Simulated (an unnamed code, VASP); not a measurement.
# Cross-check of BN between VASP and the unnamed code, part 2 of 2

One calculation is typed for both programs; each brings its own data sets. How far apart do they land? The structure shown comes from an earlier run, which isn't shown and may have moved the atoms alone.

VASP 6.6.1 and the unnamed code.

So far: Starting point; the unnamed code: elastic constants, LDA.

## (3) VASP: elastic constants, LDA

Level of this step: LDA; plane waves and PAW (B, N) (VASP).

The same cell, functional (in two slightly different forms) and mesh now go to VASP, with its own data sets.

Lines of VASP's logs that name or quote its potential files are left out.

INCAR

```
SYSTEM = BN
PREC = Accurate
ENCUT = 600
EDIFF = 1E-08
NELM = 120
ISMEAR = 0
SIGMA = 0.01
LREAL = .FALSE.
ALGO = Normal
GGA = CA
NBANDS = 10
LORBIT = 11
LWAVE = .FALSE.
LCHARG = .FALSE.
ISIF = 3
IBRION = 6
NFREE = 2
POTIM = 0.015
NSW = 1
LASPH = .TRUE.
GGA_COMPAT = .FALSE.
EFERMI = MIDGAP
```

POSCAR

```
BN
1.0
   -1.7908132258      0.0000000000      1.7908132258
    0.0000000000      1.7908132258      1.7908132258
   -1.7908132258      1.7908132258      0.0000000000
B N
1 1
Direct
    0.0000000000      0.0000000000      0.0000000000
    0.7500000000      0.7500000000      0.7500000000
```

KPOINTS

```
Automatic mesh
0
Gamma
12 12 12
0 0 0
```

Potentials, in the order of the species: B and N (LDA family, release 64).

Started as:

```console
$ mpirun -np 1 vasp_std
```

The log of the run:

```text
[banner, memory and clock lines left out]
running    1 mpi-ranks, on    1 nodes
 distrk:  each k-point on    1 cores,    1 groups
 distr:  one band on    1 cores,    1 groups

 POSCAR found type information on POSCAR B N
 POSCAR found :  2 types and       2 ions
 LDA part: xc-table for (Slater(with rela. corr.)+CA(PZ))
 , standard interpolation
 POSCAR, INCAR and KPOINTS ok, starting setup
 FFT: planning ... GRIDC
 FFT: planning ... GRID_SOFT
 FFT: planning ... GRID
 WAVECAR not read
 entering main loop
       N       E                     dE             d eps       ncg     rms          rms(c)
DAV:   1     0.114465021825E+02    0.11447E+02   -0.55131E+03  1472   0.887E+02
DAV:   2    -0.200971257270E+02   -0.31544E+02   -0.30620E+02  1708   0.172E+02
DAV:   3    -0.205980555261E+02   -0.50093E+00   -0.49984E+00  1670   0.191E+01
DAV:   4    -0.205986673192E+02   -0.61179E-03   -0.61178E-03  1594   0.794E-01
DAV:   5    -0.205986679082E+02   -0.58903E-06   -0.58903E-06  1624   0.244E-02    0.664E+00
DAV:   6    -0.195676090811E+02    0.10311E+01   -0.33291E+00  1464   0.113E+01    0.315E+00
DAV:   7    -0.194489295902E+02    0.11868E+00   -0.99319E-02  1594   0.273E+00    0.179E+00
DAV:   8    -0.194165167479E+02    0.32413E-01   -0.50150E-02  1612   0.160E+00    0.188E-01
DAV:   9    -0.194163662299E+02    0.15052E-03   -0.86253E-04  1554   0.280E-01    0.815E-02
DAV:  10    -0.194163505437E+02    0.15686E-04   -0.44166E-05  1620   0.672E-02    0.138E-02
DAV:  11    -0.194163510197E+02   -0.47595E-06   -0.17371E-06  1622   0.960E-03    0.610E-03
DAV:  12    -0.194163509514E+02    0.68250E-07   -0.49246E-07  1590   0.442E-03    0.217E-04
DAV:  13    -0.194163509520E+02   -0.60209E-09   -0.76528E-09   914   0.901E-04
   1 F= -.19416351E+02 E0= -.19416351E+02  d E =0.000000E+00
[... from here on, the cycles between the ionic steps are left out ...]
   2 F= -.19410179E+02 E0= -.19410179E+02  d E =0.000000E+00
   3 F= -.19409243E+02 E0= -.19409243E+02  d E =0.000000E+00
   4 F= -.19410179E+02 E0= -.19410179E+02  d E =0.000000E+00
   8 F= -.19412479E+02 E0= -.19412479E+02  d E =0.000000E+00
   9 F= -.19412479E+02 E0= -.19412479E+02  d E =0.000000E+00
  10 F= -.19412479E+02 E0= -.19412479E+02  d E =0.000000E+00
  11 F= -.19412479E+02 E0= -.19412479E+02  d E =0.000000E+00
  12 F= -.19412479E+02 E0= -.19412479E+02  d E =0.000000E+00
  13 F= -.19412479E+02 E0= -.19412479E+02  d E =0.000000E+00
  14 F= -.19413465E+02 E0= -.19413465E+02  d E =0.000000E+00
  15 F= -.19413465E+02 E0= -.19413465E+02  d E =0.000000E+00
  16 F= -.19413466E+02 E0= -.19413466E+02  d E =0.000000E+00
 Finite differences progress:
  Degree of freedom:   8/  8
  Displacement:        1/  2
  Total:              15/ 16
 bond charge predicted
       N       E                     dE             d eps       ncg     rms          rms(c)
DAV:   1    -0.194155866089E+02   -0.21207E-02   -0.23521E+00  5672   0.115E+01    0.351E-01
DAV:   2    -0.194142699292E+02    0.13167E-02   -0.10977E-02  6414   0.110E+00    0.188E-01
DAV:   3    -0.194134679777E+02    0.80195E-03   -0.22962E-03  5998   0.394E-01    0.333E-02
DAV:   4    -0.194134691215E+02   -0.11438E-05   -0.93409E-05  6380   0.925E-02    0.224E-02
DAV:   5    -0.194134659275E+02    0.31940E-05   -0.49548E-06  6102   0.192E-02    0.155E-03
DAV:   6    -0.194134659093E+02    0.18250E-07   -0.21215E-07  6332   0.417E-03    0.134E-03
DAV:   7    -0.194134659079E+02    0.13245E-08   -0.92523E-09  3310   0.851E-04
  17 F= -.19413466E+02 E0= -.19413466E+02  d E =0.000000E+00
 Finite differences progress:
  Degree of freedom:   8/  8
  Displacement:        2/  2
  Total:              16/ 16
```

From OUTCAR (step 3):

```text
ion  position               nearest neighbor table
   1  0.000  0.000  0.000-   2 1.55   2 1.55   2 1.55   2 1.55
   2  0.750  0.750  0.750-   1 1.55   1 1.55   1 1.55   1 1.55

  LATTYP: Found a face centered cubic cell.
 ALAT       =     3.5816264516

 Subroutine GETGRP returns: Found 24 space group operations
 (whereof 24 operations were pure point group operations)

The static configuration has the point symmetry T_d .

 Found     72 irreducible k-points:

   k-points           NKPTS =     72   k-points in BZ     NKDIM =     72   number of bands    NBANDS=     10

   dimension x,y,z NGX =    20 NGY =   20 NGZ =   20
   dimension x,y,z NGXF=    40 NGYF=   40 NGZF=   40

   ENCUT  =  600.0 eV  44.10 Ry    6.64 a.u.   5.06  5.06  5.06*2*pi/ulx,y,z

   NELECT =       8.0000    total number of electrons

 k-points in reciprocal lattice and weights: Automatic mesh
   0.00000000  0.00000000  0.00000000       0.001
   0.08333333  0.00000000  0.00000000       0.005
   0.16666667  0.00000000  0.00000000       0.005
   0.25000000  0.00000000  0.00000000       0.005
   0.33333333  0.00000000  0.00000000       0.005
   0.41666667  0.00000000  0.00000000       0.005
   0.50000000  0.00000000  0.00000000       0.002
   0.08333333  0.08333333  0.00000000       0.003
   0.16666667  0.08333333  0.00000000       0.014
[...]
-0.33333333  0.50000000  0.16666667       0.007
  -0.25000000  0.50000000  0.25000000       0.003

 average (electrostatic) potential at core
       1 -29.1859       2 -59.7835

 E-fermi :   9.9953

 k-point     1 :       0.0000    0.0000    0.0000
  band No.  band energies     occupation
      1     -12.6475      2.00000
      2       7.5986      2.00000
      3       7.7424      2.00000
      4       7.8770      2.00000
      5      16.4451      0.00000
      6      16.5512      0.00000
      7      16.6727      0.00000
      8      18.6365      0.00000
      9      32.7570      0.00000
    ...

 k-point     2 :       0.0833    0.0000    0.0000
  band No.  band energies     occupation
      1     -12.4740      2.00000
      2       6.8888      2.00000
      3       7.4151      2.00000
      4       7.6087      2.00000
      5      16.7150      0.00000
      6      16.8477      0.00000
      7      16.9555      0.00000
      8      19.1338      0.00000
      9      32.4305      0.00000
    ...

 k-point     3 :       0.1667    0.0000    0.0000
  band No.  band energies     occupation
      1     -11.9592      2.00000
      2       4.7402      2.00000
      3       6.9680      2.00000
      4       7.1571      2.00000
      5      17.2052      0.00000
      6      17.4404      0.00000
      7      17.6130      0.00000
      8      20.3384      0.00000
      9      31.7285      0.00000
    ...

  Total        0.0294237      0.0322668      0.0322668      0.0000000      0.0430063      0.0000000
  in kB        4.1041790      4.5007628      4.5007628      0.0000000      5.9987681      0.0000000
  external PRESSURE =       4.3685682 kB  Pullay stress =       0.0000000 kB

  energy-cutoff  :      600.00
  volume of cell :       11.49
      direct lattice vectors                 reciprocal lattice vectors
    -1.790813226  0.000000000  1.790813226    -0.279202763 -0.279202763  0.279202763
     0.000000000  1.790813226  1.790813226     0.279202763  0.279202763  0.279202763
    -1.790813226  1.790813226  0.000000000    -0.279202763  0.279202763 -0.279202763

 POSITION                                       TOTAL-FORCE (eV/Angst)
 -----------------------------------------------------------------------------------
      0.00000      0.00000      0.00000        -0.384667      0.000000      0.000000
     -2.70122      2.68622      2.68622         0.384667      0.000000      0.000000
 -----------------------------------------------------------------------------------
    total drift:                               -0.000123     -0.000000     -0.000000

  FREE ENERGIE OF THE ION-ELECTRON SYSTEM (eV)
  ---------------------------------------------------
  free  energy   TOTEN  =       -19.4134659079 eV

  energy  without entropy=      -19.4134659079  energy(sigma->0) =      -19.41346591

  SYMMETRIZED ELASTIC MODULI (kBar)
 Direction    XX          YY          ZZ          XY          YZ          ZX
 --------------------------------------------------------------------------------
 XX        8228.4923   1923.3793   1923.3793     -0.0000      0.0000      0.0000
 YY        1923.3793   8228.4923   1923.3793      0.0000      0.0000      0.0000
 ZZ        1923.3793   1923.3793   8228.4923      0.0000      0.0000     -0.0000
 XY          -0.0000      0.0000      0.0000   4802.2626      0.0000      0.0000
 YZ           0.0000      0.0000      0.0000      0.0000   4802.2626      0.0000
 ZX           0.0000      0.0000     -0.0000      0.0000      0.0000   4802.2626
 --------------------------------------------------------------------------------

 Eigenvectors and eigenvalues of the dynamical matrix
 ----------------------------------------------------

   1 f  =   32.053721 THz   201.399470 2PiTHz 1069.197051 cm-1   132.563480 meV
             X         Y         Z           dx          dy          dz
      0.000000  0.000000  0.000000    -0.751217    0.000000    0.000000
     -2.686220  2.686220  2.686220     0.660056    0.000000    0.000000

   2 f  =   32.053721 THz   201.399470 2PiTHz 1069.197051 cm-1   132.563480 meV
             X         Y         Z           dx          dy          dz
      0.000000  0.000000  0.000000     0.000000    0.751217    0.000000
     -2.686220  2.686220  2.686220     0.000000   -0.660056    0.000000

   3 f  =   32.053721 THz   201.399470 2PiTHz 1069.197051 cm-1   132.563480 meV
             X         Y         Z           dx          dy          dz
      0.000000  0.000000  0.000000     0.000000    0.000000   -0.751217
     -2.686220  2.686220  2.686220     0.000000    0.000000    0.660056

   4 f/i=    0.001398 THz     0.008781 2PiTHz    0.046618 cm-1     0.005780 meV
             X         Y         Z           dx          dy          dz
      0.000000  0.000000  0.000000     0.000000    0.575802   -0.322684
     -2.686220  2.686220  2.686220     0.000000    0.655327   -0.367250

   5 f/i=    0.001398 THz     0.008781 2PiTHz    0.046618 cm-1     0.005780 meV
             X         Y         Z           dx          dy          dz
      0.000000  0.000000  0.000000     0.660056    0.000000    0.000000
     -2.686220  2.686220  2.686220     0.751217    0.000000    0.000000

   6 f/i=    0.001398 THz     0.008781 2PiTHz    0.046618 cm-1     0.005780 meV
             X         Y         Z           dx          dy          dz
      0.000000  0.000000  0.000000     0.000000    0.322684    0.575802
     -2.686220  2.686220  2.686220     0.000000    0.367250    0.655327

 ELASTIC MODULI CONTR FROM IONIC RELAXATION (kBar)
 Direction    XX          YY          ZZ          XY          YZ          ZX
 --------------------------------------------------------------------------------
 XX          -0.0000     -0.0000     -0.0000     -0.0000     -0.0000     -0.0000
 YY          -0.0000     -0.0000     -0.0000     -0.0000      0.0000     -0.0000
 ZZ          -0.0000     -0.0000     -0.0000     -0.0000      0.0000     -0.0000
 XY          -0.0000     -0.0000     -0.0000    -44.7467      0.0000      0.0000
 YZ          -0.0000      0.0000      0.0000      0.0000    -44.7467      0.0000
 ZX          -0.0000     -0.0000     -0.0000      0.0000      0.0000    -44.7467
 --------------------------------------------------------------------------------

 TOTAL ELASTIC MODULI (kBar)
 Direction    XX          YY          ZZ          XY          YZ          ZX
 --------------------------------------------------------------------------------
 XX        8228.4923   1923.3793   1923.3793     -0.0000     -0.0000     -0.0000
 YY        1923.3793   8228.4923   1923.3793      0.0000      0.0000     -0.0000
 ZZ        1923.3793   1923.3793   8228.4923      0.0000      0.0000     -0.0000
 XY          -0.0000      0.0000      0.0000   4757.5159      0.0000      0.0000
 YZ          -0.0000      0.0000      0.0000      0.0000   4757.5159      0.0000
 ZX          -0.0000     -0.0000     -0.0000      0.0000      0.0000   4757.5159
 --------------------------------------------------------------------------------

 total charge
# of ion       s       p       d       tot
------------------------------------------
    1        0.682   1.412   0.000   2.094
    2        1.200   2.760   0.000   3.959
--------------------------------------------------
tot          1.882   4.172   0.000   6.054

[... 3 further parts left out ...]
```

The last energy, forces, stress and levels in OUTCAR belong to the last displaced cell, not to the cell of POSCAR.

Levels, forces or a CONTCAR printed for this step are those of its last displaced cell, not of the structure at rest.

## (4) Side by side

Known differences besides the potentials themselves: the two LDA forms differ slightly; fixed occupations in the unnamed code, narrow Gaussian smearing in VASP; the cutoff is 1387.78 eV in the unnamed code and 600 eV in VASP; VASP's log shows a relativistic correction to its local exchange, the unnamed code's none; VASP takes each elastic constant from one size of strain, the unnamed code from those that its log lists. Total energies have different zeros and are not compared.

Both answers:

| quantity | unnamed code | VASP | difference |
| --- | --- | --- | --- |
| C11 (GPa) | 822.3 | 822.9 | -0.07 % |
| C22 (GPa) | 822.3 | 822.9 | -0.07 % |
| C33 (GPa) | 822.3 | 822.9 | -0.07 % |
| C12 (GPa) | 189.5 | 192.3 | -1.48 % |
| C13 (GPa) | 189.5 | 192.3 | -1.48 % |
| C23 (GPa) | 189.5 | 192.3 | -1.48 % |
| C44 (GPa) | 477.8 | 475.8 | +0.43 % |
| C55 (GPa) | 477.8 | 475.8 | +0.43 % |
| C66 (GPa) | 477.8 | 475.8 | +0.43 % |

## (5) Outcome

| Item | Value |
| --- | --- |
| difference in C12 (elastic constants, LDA) | -1.5 % |

What this shows: The difference in C12 is -1.5 % (elastic constants, LDA), within the 5 % picked in this series as the mark of a large difference. Such differences can come from data sets, numerical settings and the points named under the comparisons, not from the functional's error against experiment.

[Lines on the potential files, build, host, timing and source positions are cut from VASP's logs without a mark.]

[Logs are printed without paths, hosts, clocks, repeated set-up lines and the standing remarks that a program may print on its own settings, such as how far it seeks lower states.]

[Hosts, paths, dates, database ids (printed as entryN), source tags and the programs' standing remarks are cut or masked in the printed files.]

[VASP runs that did not converge can be left out without a line of their own.]
